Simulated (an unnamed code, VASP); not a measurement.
**InSb: VASP beside the unnamed code**

Aim: how closely do two programs agree when they are given the same cell, functional and k mesh? The cell is taken from a series of runs on this material, whose earlier steps may have relaxed, scaled, displaced or heated it; both programs get it as it stands.

Calculated with the unnamed code; plane waves, with VASP 6.6.1 beside it; PBE0.

**1. Starting point**

The structure is cubic, space group F-43m (No. 216). Conventional cell: a = 6.478 Å, b = 6.478 Å, c = 6.478 Å, α = 90.00°, β = 90.00°, γ = 90.00°. Nearest to In lie 4 Sb at 2.81 Å. Nearest to Sb lie 4 In at 2.81 Å. Farther neighbours are not listed.

**2. VASP: single point, PBE0**

With cell and atoms fixed, the geometry can't cause a difference; cores, projectors, grids and the points listed under the comparison can.

Lines of VASP's logs that name or quote its potential files are left out.

The run reads the wave functions of an earlier VASP run, which isn't shown here.

Contents of INCAR:

```
SYSTEM = InSb
PREC = Accurate
ENCUT = 400
EDIFF = 1E-06
NELM = 100
ISMEAR = -1
SIGMA = 0.02
LREAL = .FALSE.
ALGO = Normal
LHFCALC = .TRUE.
AEXX = 0.25
GGA = PE
LASPH = .TRUE.
NBANDS = 15
PRECFOCK = Fast
LORBIT = 11
LWAVE = .FALSE.
LCHARG = .FALSE.
KPAR = 8
ISIF = 2
```

Contents of POSCAR:

```
InSb
1.0
    0.0000000000      3.2391000000      3.2391000000
    3.2391000000      0.0000000000      3.2391000000
    3.2391000000      3.2391000000      0.0000000000
In Sb
1 1
Direct
    0.0000000000      0.0000000000      0.0000000000
    0.2500000000      0.2500000000      0.2500000000
```

Contents of KPOINTS:

```
Automatic mesh
0
Gamma
4 4 4
0 0 0
```

PAW data sets: In_d and Sb (PBE family, release 64).

The run is started by

```bash
mpirun -np 8 vasp_std
```

Numbers of over 12 decimals in the logs are rounded to 6 here.

Output:

```text
[banner, memory and clock lines left out]
running    8 mpi-ranks, on    1 nodes
 distrk:  each k-point on    1 cores,    8 groups
 distr:  one band on    1 cores,    1 groups

 POSCAR found type information on POSCAR InSb
 POSCAR found :  2 types and       2 ions
|                                                                             |
|           W    W    AA    RRRRR   N    N  II  N    N   GGGG   !!!           |
|           W    W   A  A   R    R  NN   N  II  NN   N  G    G  !!!           |
|           W    W  A    A  R    R  N N  N  II  N N  N  G       !!!           |
|           W WW W  AAAAAA  RRRRR   N  N N  II  N  N N  G  GGG   !            |
|           WW  WW  A    A  R   R   N   NN  II  N   NN  G    G                |
|           W    W  A    A  R    R  N    N  II  N    N   GGGG   !!!           |
|                                                                             |
|     For optimal performance we recommend to set                             |
|       NCORE = 2 up to number-of-cores-per-socket                            |
|     NCORE specifies how many cores store one orbital (NPAR=cpu/NCORE).      |
|     This setting can greatly improve the performance of VASP for DFT.       |
|     The default, NCORE=1 might be grossly inefficient on modern             |
|     multi-core architectures or massively parallel machines. Do your        |
|     Unfortunately you need to use the default for GW and RPA                |
|     calculations (for HF NCORE is supported but not extensively tested      |
|     yet).                                                                   |
|                                                                             |

 LDA part: xc-table for (Slater+PW92), standard interpolation
 found WAVECAR, reading the header
 POSCAR, INCAR and KPOINTS ok, starting setup
 FFT: planning ... GRIDC
 FFT: planning ... GRID_SOFT
 FFT: planning ... GRID
 reading WAVECAR
 the WAVECAR file was read successfully
 initial charge from wavefunction
 entering main loop
       N       E                     dE             d eps       ncg     rms          rms(c)
DAV:   1    -0.921804741394E+01   -0.92180E+01   -0.21737E+00   275   0.104E+01    0.190E+01
DAV:   2    -0.925519113550E+01   -0.37144E-01   -0.63974E-02   298   0.173E+00    0.129E+01
DAV:   3    -0.925456432276E+01    0.62681E-03   -0.41454E-03   345   0.540E-01    0.821E+00
DAV:   4    -0.925397539082E+01    0.58893E-03   -0.29422E-04   314   0.178E-01    0.494E+00
DAV:   5    -0.925377852856E+01    0.19686E-03   -0.11266E-04   308   0.989E-02    0.296E+00
DAV:   6    -0.925372498653E+01    0.53542E-04   -0.43234E-05   283   0.586E-02    0.177E+00
DAV:   7    -0.925371220024E+01    0.12786E-04   -0.11361E-05   268   0.329E-02    0.106E+00
DAV:   8    -0.925371074375E+01    0.14565E-05   -0.33176E-06   275   0.174E-02    0.635E-01
DAV:   9    -0.925371221174E+01   -0.14680E-05   -0.11662E-06   252   0.937E-03    0.378E-01
DAV:  10    -0.925371399491E+01   -0.17832E-05   -0.42658E-07   204   0.532E-03    0.225E-01
DAV:  11    -0.925371540021E+01   -0.14053E-05   -0.24459E-07   141   0.371E-03    0.134E-01
DAV:  12    -0.925371637267E+01   -0.97246E-06   -0.97794E-08   141   0.256E-03
   1 F= -.92537164E+01 E0= -.92537164E+01  d E =-.607168E-12
```

OUTCAR, selected parts (step 2):

```text
ion  position               nearest neighbor table
   1  0.000  0.000  0.000-   2 2.81   2 2.81   2 2.81   2 2.81
   2  0.250  0.250  0.250-   1 2.81   1 2.81   1 2.81   1 2.81

  LATTYP: Found a face centered cubic cell.
 ALAT       =     6.4782000000

 Subroutine GETGRP returns: Found 24 space group operations
 (whereof 24 operations were pure point group operations)

The static configuration has the point symmetry T_d .

 Found      8 irreducible k-points:

   k-points           NKPTS =      8   k-points in BZ     NKDIM =     64   number of bands    NBANDS=     15

   dimension x,y,z NGX =    30 NGY =   30 NGZ =   30
   dimension x,y,z NGXF=    60 NGYF=   60 NGZF=   60

   ENCUT  =  400.0 eV  29.40 Ry    5.42 a.u.   7.47  7.47  7.47*2*pi/ulx,y,z

   NELECT =      18.0000    total number of electrons

 k-points in reciprocal lattice and weights: Automatic mesh
   0.00000000  0.00000000  0.00000000       0.016
   0.25000000  0.00000000  0.00000000       0.125
   0.50000000  0.00000000  0.00000000       0.062
   0.25000000  0.25000000  0.00000000       0.094
   0.50000000  0.25000000  0.00000000       0.375
  -0.25000000  0.25000000  0.00000000       0.188
   0.50000000  0.50000000  0.00000000       0.047
  -0.25000000  0.50000000  0.25000000       0.094

  exchange ACFDT corr.  =         0.00000000  see jH, gK, PRB 81, 115126

 average (electrostatic) potential at core
       1 -89.7119       2 -82.8842

 E-fermi :   4.8707

 k-point     1 :       0.0000    0.0000    0.0000
  band No.  band energies     occupation
    ...
      5     -11.9990      2.00000
      6      -7.4236      2.00000
      7       4.3684      2.00000
      8       4.3684      2.00000
      9       4.3684      2.00000
     10       5.6139      0.00000
     11       8.7161      0.00000
     12       8.7161      0.00000
     13       8.7161      0.00000
     14      11.6548      0.00000
    ...

 k-point     2 :       0.2500    0.0000    0.0000
  band No.  band energies     occupation
    ...
      5     -11.9993      2.00000
      6      -6.8261      2.00000
      7       0.5296      2.00000
      8       3.7280      2.00000
      9       3.7280      2.00000
     10       6.5959      0.00000
     11       9.5039      0.00000
     12       9.5039      0.00000
     13      10.6331      0.00000
     14      12.7979      0.00000
    ...

 k-point     3 :       0.5000    0.0000    0.0000
  band No.  band energies     occupation
    ...
      5     -11.9976      2.00000
      6      -5.8948      2.00000
      7      -1.7870      2.00000
      8       3.2681      2.00000
      9       3.2681      2.00000
     10       6.2412      0.00000
     11       9.6035      0.00000
     12       9.6035      0.00000
     13      11.9555      0.00000
     14      14.3983      0.00000
    ...

  Total        0.3945264      0.3945264      0.3945264      0.0000000      0.0000000      0.0000000
  in kB        9.3000143      9.3000143      9.3000143      0.0000000      0.0000000      0.0000000
  external PRESSURE =       9.3000143 kB  Pullay stress =       0.0000000 kB

  energy-cutoff  :      400.00
  volume of cell :       67.97
      direct lattice vectors                 reciprocal lattice vectors
     0.000000000  3.239100000  3.239100000    -0.154363867  0.154363867  0.154363867
     3.239100000  0.000000000  3.239100000     0.154363867 -0.154363867  0.154363867
     3.239100000  3.239100000  0.000000000     0.154363867  0.154363867 -0.154363867

 POSITION                                       TOTAL-FORCE (eV/Angst)
 -----------------------------------------------------------------------------------
      0.00000      0.00000      0.00000         0.000000      0.000000      0.000000
      1.61955      1.61955      1.61955        -0.000000     -0.000000     -0.000000
 -----------------------------------------------------------------------------------
    total drift:                               -0.000017     -0.000007      0.000001

  FREE ENERGIE OF THE ION-ELECTRON SYSTEM (eV)
  ---------------------------------------------------
  free  energy   TOTEN  =        -9.2537163727 eV

  energy  without entropy=       -9.2537163727  energy(sigma->0) =       -9.25371637

 total charge
# of ion       s       p       d       tot
------------------------------------------
    1        0.868   0.742   9.882  11.492
    2        1.129   1.580   0.021   2.730
--------------------------------------------------
tot          1.997   2.322   9.903  14.222

[... 3 further parts left out ...]
```

The k-mesh is coarse for unscreened exact exchange, which converges slowly with it.

(Continued in part 2 of 2.)

[Lines on the potential files, build, host, timing and source positions are cut from VASP's logs without a mark.]

[Logs are printed without paths, hosts, clocks, repeated set-up lines and the standing remarks that a program may print on its own settings, such as how far it seeks lower states.]

[Hosts, paths, dates, database ids (printed as entryN), source tags and the programs' standing remarks are cut or masked in the printed files.]

[VASP runs that did not converge can be left out without a line of their own.]
